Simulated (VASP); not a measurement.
# LiPb (P4/mmm) in VASP: a series of runs, part 2 of 2

VASP 6.6.1. The steps go on from the part before.

## (3) Single point, PBEsol (strain -0.025 along x and y, +0.025 along z)

The input, INCAR:

```
SYSTEM = LiPb
PREC = Accurate
ENCUT = 520
EDIFF = 1E-6
ISMEAR = 0
SIGMA = 0.15
LREAL = .False.
LASPH = .True.
NELM = 60
ALGO = Fast
ISIF = 2
LWAVE = .False.
LCHARG = .False.
GGA = PS
NBANDS = 16
```

The input, KPOINTS:

```
regular mesh
0
Gamma
  14 14 14
  0 0 0
```

The input, POSCAR:

```
LiPb
1.0
    3.4339500000      0.0000000000      0.0000000000
    0.0000000000      3.4339500000      0.0000000000
    0.0000000000      0.0000000000      3.6100500000
Li Pb
1 1
Direct
    0.5000000000      0.5000000000      0.5000000000
    0.0000000000      0.0000000000      0.0000000000
```

Potentials or basis: VASP PAW PBE potentials, release 64 (Li_sv, Pb_d).

Run with:

```console
$ cat potpaw_PBE.64/Li_sv/POTCAR potpaw_PBE.64/Pb_d/POTCAR > POTCAR
$ mpirun -np 1 vasp_std > vasp.out
```

OUTCAR:

```text
SYSTEM = LiPb
   PREC = Accurate
   ENCUT = 520
   EDIFF = 1E-6
   ISMEAR = 0
   LREAL = .False.
   LASPH = .True.
   NELM = 60
   ISIF = 2
   GGA = PS

 ion  position               nearest neighbor table
   1  0.500  0.500  0.500-   2 3.03   2 3.03   2 3.03   2 3.03   2 3.03   2 3.03   2 3.03   2 3.03

   2  0.000  0.000  0.000-   1 3.03   1 3.03   1 3.03   1 3.03   1 3.03   1 3.03   1 3.03   1 3.03

  LATTYP: Found a simple tetragonal cell.
 ALAT       =     3.4339500000
 C/A-ratio  =     1.0512820513

  Lattice vectors:

 A1 = (   3.4339500000,   0.0000000000,   0.0000000000)
 A2 = (   0.0000000000,   3.4339500000,   0.0000000000)
 A3 = (   0.0000000000,   0.0000000000,   3.6100500000)

Analysis of symmetry for initial positions (statically):
=====================================================================
 Subroutine PRICEL returns:
 Original cell was already a primitive cell.

 Routine SETGRP: Setting up the symmetry group for a
 simple tetragonal supercell.

 Subroutine GETGRP returns: Found 16 space group operations
 (whereof 16 operations were pure point group operations)
 out of a pool of 16 trial point group operations.

The static configuration has the point symmetry D_4h.

Analysis of symmetry for dynamics (positions and initial velocities):
=====================================================================
 Subroutine PRICEL returns:
 Original cell was already a primitive cell.

 Routine SETGRP: Setting up the symmetry group for a
 simple tetragonal supercell.

 Subroutine GETGRP returns: Found 16 space group operations
 (whereof 16 operations were pure point group operations)
 out of a pool of 16 trial point group operations.

The dynamic configuration has the point symmetry D_4h.

 Subroutine INISYM returns: Found 16 space group operations
 (whereof 16 operations are pure point group operations),
 and found     1 'primitive' translations

----------------------------------------------------------------------------------------

                                     Primitive cell

  volume of cell :      42.5698

  direct lattice vectors                    reciprocal lattice vectors
     3.433950000  0.000000000  0.000000000     0.291209831  0.000000000  0.000000000
     0.000000000  3.433950000  0.000000000     0.000000000  0.291209831  0.000000000
     0.000000000  0.000000000  3.610050000     0.000000000  0.000000000  0.277004474

  length of vectors
     3.433950000  3.433950000  3.610050000     0.291209831  0.291209831  0.277004474

  position of ions in fractional coordinates (direct lattice)
     0.500000000  0.500000000  0.500000000
     0.000000000  0.000000000  0.000000000

  ion indices of the primitive-cell ions
   primitive index   ion index
                 1           1
                 2           2

----------------------------------------------------------------------------------------

 KPOINTS: regular mesh

Automatic generation of k-mesh.
 Grid dimensions read from file:
 generate k-points for:   14   14   14

 Generating k-lattice:

  Cartesian coordinates                     Fractional coordinates (reciprocal lattice)
     0.020800702  0.000000000  0.000000000     0.071428571  0.000000000  0.000000000
     0.000000000  0.020800702  0.000000000     0.000000000  0.071428571  0.000000000
     0.000000000  0.000000000  0.019786034     0.000000000  0.000000000  0.071428571

  Length of vectors
     0.020800702  0.020800702  0.019786034

  Shift w.r.t. Gamma in fractional coordinates (k-lattice)
     0.000000000  0.000000000  0.000000000

 Subroutine IBZKPT returns following result:
 ===========================================

 Found    288 irreducible k-points:

 Following reciprocal coordinates:
            Coordinates               Weight
  0.000000  0.000000  0.000000      1.000000
  0.071429  0.000000  0.000000      4.000000
  0.142857  0.000000  0.000000      4.000000
  0.214286  0.000000  0.000000      4.000000
  0.285714  0.000000  0.000000      4.000000
  0.357143  0.000000  0.000000      4.000000
[... 16 lines left out ...]
  0.285714  0.214286  0.000000      8.000000
  0.357143  0.214286  0.000000      8.000000
 [... further k-points ...]
   k-points           NKPTS =    288   k-points in BZ     NKDIM =    288   number of bands    NBANDS=     16
   number of dos      NEDOS =    301   number of ions     NIONS =      2
   total plane-waves  NPLWV =  21952
   dimension x,y,z NGX =    28 NGY =   28 NGZ =   28
   dimension x,y,z NGXF=    56 NGYF=   56 NGZF=   56
   ions per type =               1   1
   NGX,Y,Z   is equivalent  to a cutoff of  13.56, 13.56, 12.89 a.u.
   NGXF,Y,Z  is equivalent  to a cutoff of  27.11, 27.11, 25.79 a.u.
 SYSTEM =  LiPb
   PREC   = accura    normal or accurate (medium, high low for compatibility)
   ISTART =      0    job   : 0-new  1-cont  2-samecut
   ICHARG =      2    charge: 1-file 2-atom 10-const
   ISPIN  =      1    spin polarized calculation?
   LNONCOLLINEAR =      F non collinear calculations
   LSORBIT =      F    spin-orbit coupling
   LASPH  =      T    aspherical Exc in radial PAW
   ENCUT  =  520.0 eV  38.22 Ry    6.18 a.u.   6.38  6.38  6.71*2*pi/ulx,y,z
   NELM   =     60;   NELMIN=  2; NELMDL= -5     # of ELM steps
   EDIFF  = 0.1E-05   stopping-criterion for ELM
   LREAL  =      F    real-space projection
   EDIFFG = 0.1E-04   stopping-criterion for IOM
   NSW    =      0    number of steps for IOM
   IBRION =     -1    ionic relax: 0-MD 1-quasi-New 2-CG
   NFREE  =      0    steps in history (QN), initial steepest desc. (CG)
   ISIF   =      2    stress and relaxation
   ISYM   =      2    0-nonsym 1-usesym 2-fastsym
   POTIM  = 0.5000    time-step for ionic-motion
   TEBEG  =    0.0;   TEEND  =   0.0 temperature during run
   PSTRESS=    0.0 pullay stress
   NELECT =      17.0000    total number of electrons
   NUPDOWN=      -1.0000    fix difference up-down
   EMIN   =  10.00;   EMAX   =-10.00  energy-range for DOS
   EFERMI =   0.00;   METHOD = LEGACY
   ISMEAR =     0;   SIGMA  =   0.15  broadening in eV -4-tet -1-fermi 0-gaus
   EFERMI_NEDOS =   21; number of points for ismear=-14 and -15
   IALGO  =     68    algorithm
   IMIX   =      4    mixing-type and parameters
     AMIX     =   0.40;   BMIX     =  1.00
     AMIX_MAG =   1.60;   BMIX_MAG =  1.00
  volume/ion in A,a.u.               =      21.28       143.64
  Fermi-wavevector in a.u.,A,eV,Ry     =   1.205565  2.278188 19.774541  1.453388
  Thomas-Fermi vector in A             =   2.341258
   LORBIT       =      0    0 simple, 1 ext, 2 COOP (PROOUT), +10 PAW based schemes
   GGA     = PS    functional components
   LHFCALC =     F    Hartree Fock is set to
   AEXX    =    0.0000 exact exchange contribution
   IVDW    =     0    specifies the selected vdW correction
   LEPSILON=     F    determine dielectric tensor
   LRPA    =     F    only Hartree local field effects (RPA)
 non-spin polarized calculation
 RMM-DIIS sequential band-by-band and
 Gauss-broadening in eV      SIGMA  =   0.15
  energy-cutoff  :      520.00
  volume of cell :       42.57
 maximum number of plane-waves:      1165
 NGX is ok and might be reduce to    28
   NGX = 13   NGY = 13   NGZ = 13

 number of electron      16.9999991 magnetization

 Free energy of the ion-electron system (eV)
  ---------------------------------------------------
  ext. energy  EPLUGINS =         0.00000000
  ---------------------------------------------------
  free energy    TOTEN  =        -6.55269914 eV

  energy without entropy =       -6.54538367  energy(sigma->0) =       -6.54904141

 E-fermi :   5.7782     XC(G=0):  -9.7376

 val. band max:        5.7752335665   @ k =   0.4286   0.2857   0.2857
 cond. band min:       5.7983377553   @ k =   0.4286   0.2857   0.2143
 fundamental gap:      0.0231041888
 Fermi energy:         5.7781999518

 k-point     1 :       0.0000    0.0000    0.0000
  band No.  band energies     occupation
      1     -40.1936      2.00000
      2     -11.1158      2.00000
      3     -11.0600      2.00000
      4     -10.8082      2.00000
      5     -10.8082      2.00000
      6     -10.7868      2.00000
[... 8 lines left out ...]
     15      18.9774      0.00000
     16      18.9781      0.00000
[... 419 lines left out ...]
 k-point    24 :       0.3571    0.2143    0.0000
  band No.  band energies     occupation
      1     -40.1913      2.00000
      2     -10.9771      2.00000
      3     -10.9192      2.00000
      4     -10.8898      2.00000
      5     -10.8405      2.00000
      6     -10.8258      2.00000
[... 8 lines left out ...]
     15      17.6885      0.00000
     16      18.9684      0.00000

 [... further k-points ...]
[... 5 lines left out ...]
  --------------------------------------------------------------------------------------
  -------------------------------------------------------------------------------------
  Total        0.3002736      0.3002736     -0.1464419      0.0000000      0.0000000     -0.0000000
  in kB       11.3012513     11.3012513     -5.5115617      0.0000000      0.0000000     -0.0000000
  external PRESSURE =       5.6969803 kB  Pullay stress =       0.0000000 kB

 VOLUME and BASIS-vectors are now :
 -----------------------------------------------------------------------------
  energy-cutoff  :      520.00
  volume of cell :       42.57
      direct lattice vectors                 reciprocal lattice vectors
     3.433950000  0.000000000  0.000000000     0.291209831  0.000000000  0.000000000
     0.000000000  3.433950000  0.000000000     0.000000000  0.291209831  0.000000000
     0.000000000  0.000000000  3.610050000     0.000000000  0.000000000  0.277004474

 POSITION                                       TOTAL-FORCE (eV/Angst)
 -----------------------------------------------------------------------------------
      1.71697      1.71697      1.80503         0.000000      0.000000      0.000000
      0.00000      0.00000      0.00000         0.000000      0.000000      0.000000
 -----------------------------------------------------------------------------------
    total drift:                                0.000000      0.000000      0.000000

  FREE ENERGIE OF THE ION-ELECTRON SYSTEM (eV)
  ---------------------------------------------------
  free  energy   TOTEN  =        -6.5526991449 eV

  energy  without entropy=       -6.5453836686  energy(sigma->0) =       -6.54904141
```

OSZICAR:

```text
N       E                     dE             d eps       ncg     rms          rms(c)
DAV:   1     0.131500217118E+03    0.13150E+03   -0.78096E+03  9248   0.116E+03
DAV:   2     0.226356874717E+01   -0.12924E+03   -0.12414E+03 10008   0.309E+02
DAV:   3    -0.643688865123E+01   -0.87005E+01   -0.85956E+01 17352   0.724E+01
DAV:   4    -0.661388732779E+01   -0.17700E+00   -0.17656E+00 11008   0.832E+00
DAV:   5    -0.662004415322E+01   -0.61568E-02   -0.61527E-02 14928   0.160E+00    0.131E+00
RMM:   6    -0.656583475179E+01    0.54209E-01   -0.60859E-02 11422   0.310E+00    0.633E-01
RMM:   7    -0.655320448072E+01    0.12630E-01   -0.31284E-02 11642   0.173E+00    0.178E-01
RMM:   8    -0.655247987976E+01    0.72460E-03   -0.56649E-03 15011   0.898E-01    0.194E-02
RMM:   9    -0.655264122118E+01   -0.16134E-03   -0.15828E-03 15912   0.337E-01    0.290E-02
RMM:  10    -0.655267340853E+01   -0.32187E-04   -0.39654E-04 15388   0.253E-01    0.182E-02
RMM:  11    -0.655269419479E+01   -0.20786E-04   -0.18827E-04 16033   0.121E-01    0.266E-02
RMM:  12    -0.655269340734E+01    0.78745E-06   -0.67785E-05 15138   0.892E-02    0.407E-03
RMM:  13    -0.655269700621E+01   -0.35989E-05   -0.33561E-05 16276   0.480E-02    0.251E-03
RMM:  14    -0.655269856935E+01   -0.15631E-05   -0.15206E-05 14622   0.301E-02    0.222E-03
RMM:  15    -0.655269914489E+01   -0.57554E-06   -0.70659E-06 13161   0.209E-02
   1 F= -.65526991E+01 E0= -.65490414E+01  d E =-.731548E-02
```

stdout:

```text
POSCAR found type information on POSCAR LiPb
 POSCAR found :  2 types and       2 ions
 scaLAPACK will be used
 -----------------------------------------------------------------------------
|                                                                             |
|                                                                             |
|     You enforced a specific xc type in the INCAR file but a different       |
|     I HOPE YOU KNOW WHAT YOU ARE DOING!                                     |
|                                                                             |
 -----------------------------------------------------------------------------

 LDA part: xc-table for (Slater+PW92), standard interpolation
 POSCAR, INCAR and KPOINTS ok, starting setup
 FFT: planning ... GRIDC
 FFT: planning ... GRID_SOFT
 FFT: planning ... GRID
 WAVECAR not read
 entering main loop
WARNING in EDDRMM: call to ZHEGV failed, returncode =   8  4      8
WARNING in EDDRMM: call to ZHEGV failed, returncode =   8  4      9
```

Run time: 5.4 min. Hardware: 1 thread of Oxide Virtual Turin-like, shared host; peak memory 0.26 GiB.

Results:

- Free energy: -6.5527 eV
- Band gap on the k mesh: zero (an odd number of electrons rules out a gap without spin polarisation)

Caveat: the cell differs from its parent crystal (strain -0.025 along x and y, +0.025 along z); the cutoff is under 1.25 times the usual one of these potentials, so pressure, stress and relaxed cells hold a basis-set (Pulay) error; the PAW data sets were made with another functional, which shifts forces and pressure a little; spin-orbit coupling is left out, which moves the levels of the heavy elements.

## (4) Single point, PBEsol (strain +0.000 along x and y, +0.025 along z)

The input, INCAR:

```
SYSTEM = LiPb
PREC = Accurate ; ENCUT = 520
EDIFF = 1E-7 ; ISMEAR = 0
SIGMA = 0.15 ; LREAL = .False.
LASPH = .True. ; NELM = 80
ALGO = Fast ; ISIF = 2
LWAVE = .False. ; LCHARG = .True.
GGA = PS ; LELF = .True.
LVHAR = .True. ; NBANDS = 16
```

The input, KPOINTS:

```
Automatic mesh
0
Gamma
  14 14 14
  0 0 0
```

The input, POSCAR:

```
LiPb
1.0
    3.5220000000      0.0000000000      0.0000000000
    0.0000000000      3.5220000000      0.0000000000
    0.0000000000      0.0000000000      3.6100500000
Li Pb
1 1
Direct
    0.5000000000      0.5000000000      0.5000000000
    0.0000000000      0.0000000000      0.0000000000
```

Run with:

```console
$ cat potpaw_PBE.64/Li_sv/POTCAR potpaw_PBE.64/Pb_d/POTCAR > POTCAR
$ mpirun -np 1 vasp_std > vasp.out
```

Wall time 7.3 min (1 thread of Oxide Virtual Turin-like, shared host); peak memory 0.27 GiB.

Results (log left out):

```yaml
Free_energy: -6.5558 eV
Band_gap_on_the_k_mesh: zero (an odd number of electrons rules out a gap without spin polarisation)
```

Levels at points of the mesh, in eV from the Fermi level:
```
           k point  band 5  band 6  band 7  band 8  band 9  band 10  band 11  band 12  band 13  band 14
(0.00, 0.00, 0.00)  -16.55  -16.54  -10.44    1.93    2.46     2.46     5.29     6.37     6.60    12.52
(0.50, 0.00, 0.00)  -16.56  -16.54   -8.88   -3.90    4.26     4.81     5.79     7.02     7.51     8.13
(0.50, 0.50, 0.00)  -16.62  -16.41   -7.16   -2.65   -2.65     2.37     6.13     8.17     8.62     8.62
(0.00, 0.00, 0.50)  -16.59  -16.53   -9.08   -3.92    4.63     4.63     6.04     7.39     7.39     8.28
(0.50, 0.00, 0.50)  -16.60  -16.43   -7.36   -2.79   -2.67     2.25     6.50     8.53     9.02     9.10
(0.50, 0.50, 0.50)  -16.43  -16.41   -5.78   -0.63   -0.63    -0.43     2.53     2.53     2.57     6.23
```

Caveat: the cell differs from its parent crystal (strain +0.000 along x and y, +0.025 along z); the cutoff is under 1.25 times the usual one of these potentials, so pressure, stress and relaxed cells hold a basis-set (Pulay) error; the PAW data sets were made with another functional, which shifts forces and pressure a little; spin-orbit coupling is left out, which moves the levels of the heavy elements.

## (5) Single point, PBEsol (strain +0.025 along x and y, -0.025 along z)

The input, INCAR:

```
SYSTEM = LiPb
PREC = Accurate
ENCUT = 520
EDIFF = 1E-7
ISMEAR = 0
SIGMA = 0.15
LREAL = .FALSE.
LASPH = .TRUE.
NELM = 60
ALGO = Fast
ISIF = 2
LWAVE = .FALSE.
LCHARG = .FALSE.
GGA = PS
NBANDS = 16
```

The input, KPOINTS:

```
regular mesh
0
G
  14 14 14
  0 0 0
```

The input, POSCAR:

```
LiPb
1.0
    3.6100500000      0.0000000000      0.0000000000
    0.0000000000      3.6100500000      0.0000000000
    0.0000000000      0.0000000000      3.4339500000
Li Pb
1 1
Direct
    0.5000000000      0.5000000000      0.5000000000
    0.0000000000      0.0000000000      0.0000000000
```

Run with:

```console
$ cat potpaw_PBE.64/Li_sv/POTCAR potpaw_PBE.64/Pb_d/POTCAR > POTCAR
$ mpirun -np 1 vasp_std > vasp.out
```

Wall time 7.9 min (1 thread of Oxide Virtual Turin-like, shared host); peak memory 0.27 GiB.

It converged, with:

```yaml
Free_energy: -6.5497 eV
Band_gap_on_the_k_mesh: zero (an odd number of electrons rules out a gap without spin polarisation)
```

Levels at points of the mesh, in eV from the Fermi level:
```tsv
k point	band 5	band 6	band 7	band 8	band 9	band 10	band 11	band 12	band 13	band 14
(0.00, 0.00, 0.00)	-16.54	-16.54	-10.46	1.91	1.91	3.04	5.15	6.11	7.01	12.41
(0.50, 0.00, 0.00)	-16.60	-16.54	-9.10	-3.93	4.07	5.22	5.93	6.89	7.91	8.15
(0.50, 0.50, 0.00)	-16.60	-16.45	-7.58	-2.82	-2.82	2.12	6.92	8.92	9.53	9.53
(0.00, 0.00, 0.50)	-16.56	-16.54	-8.68	-3.90	4.44	4.44	5.59	7.15	7.15	8.05
(0.50, 0.00, 0.50)	-16.62	-16.42	-7.16	-2.79	-2.52	2.37	6.13	8.17	8.53	8.70
(0.50, 0.50, 0.50)	-16.45	-16.40	-5.77	-0.84	-0.43	-0.43	2.47	2.57	2.57	6.22
```

Caveat: the cell differs from its parent crystal (strain +0.025 along x and y, -0.025 along z); the cutoff is under 1.25 times the usual one of these potentials, so pressure, stress and relaxed cells hold a basis-set (Pulay) error; the PAW data sets were made with another functional, which shifts forces and pressure a little; spin-orbit coupling is left out, which moves the levels of the heavy elements.

## (6) Overview

| cell | further INCAR settings | gap on the mesh (eV) |
| --- | --- | --- |
| a = 3.522, b = 3.522, c = 3.434 Å, 2 atoms | ALGO = Fast; EDIFF = 1e-06; NBANDS = 16 | none |
| a = 3.434, b = 3.434, c = 3.610 Å, 2 atoms | ALGO = Fast; EDIFF = 1e-06; NBANDS = 16 | none |
| a = 3.522, b = 3.522, c = 3.610 Å, 2 atoms | ALGO = Fast; EDIFF = 1e-07; NBANDS = 16 | none |
| a = 3.610, b = 3.610, c = 3.434 Å, 2 atoms | ALGO = Fast; EDIFF = 1e-07; NBANDS = 16 | none |

Alike in all rows: task single point; level PBEsol; potentials or basis VASP PAW PBE potentials, release 64 (Li_sv, Pb_d); no spin polarisation; k mesh 14 × 14 × 14; cutoff (eV) 520; smearing gaussian 0.15 eV.

Caveats: the cutoff is under 1.25 times the usual one of these potentials, so pressure, stress and relaxed cells hold a basis-set (Pulay) error; the PAW data sets were made with another functional, which shifts forces and pressure a little; spin-orbit coupling is left out, which moves the levels of the heavy elements.

Absolute energies hang on the potentials; compare differences alone.

The gap in the log of VASP goes by the Fermi energy; the results here count the filled bands.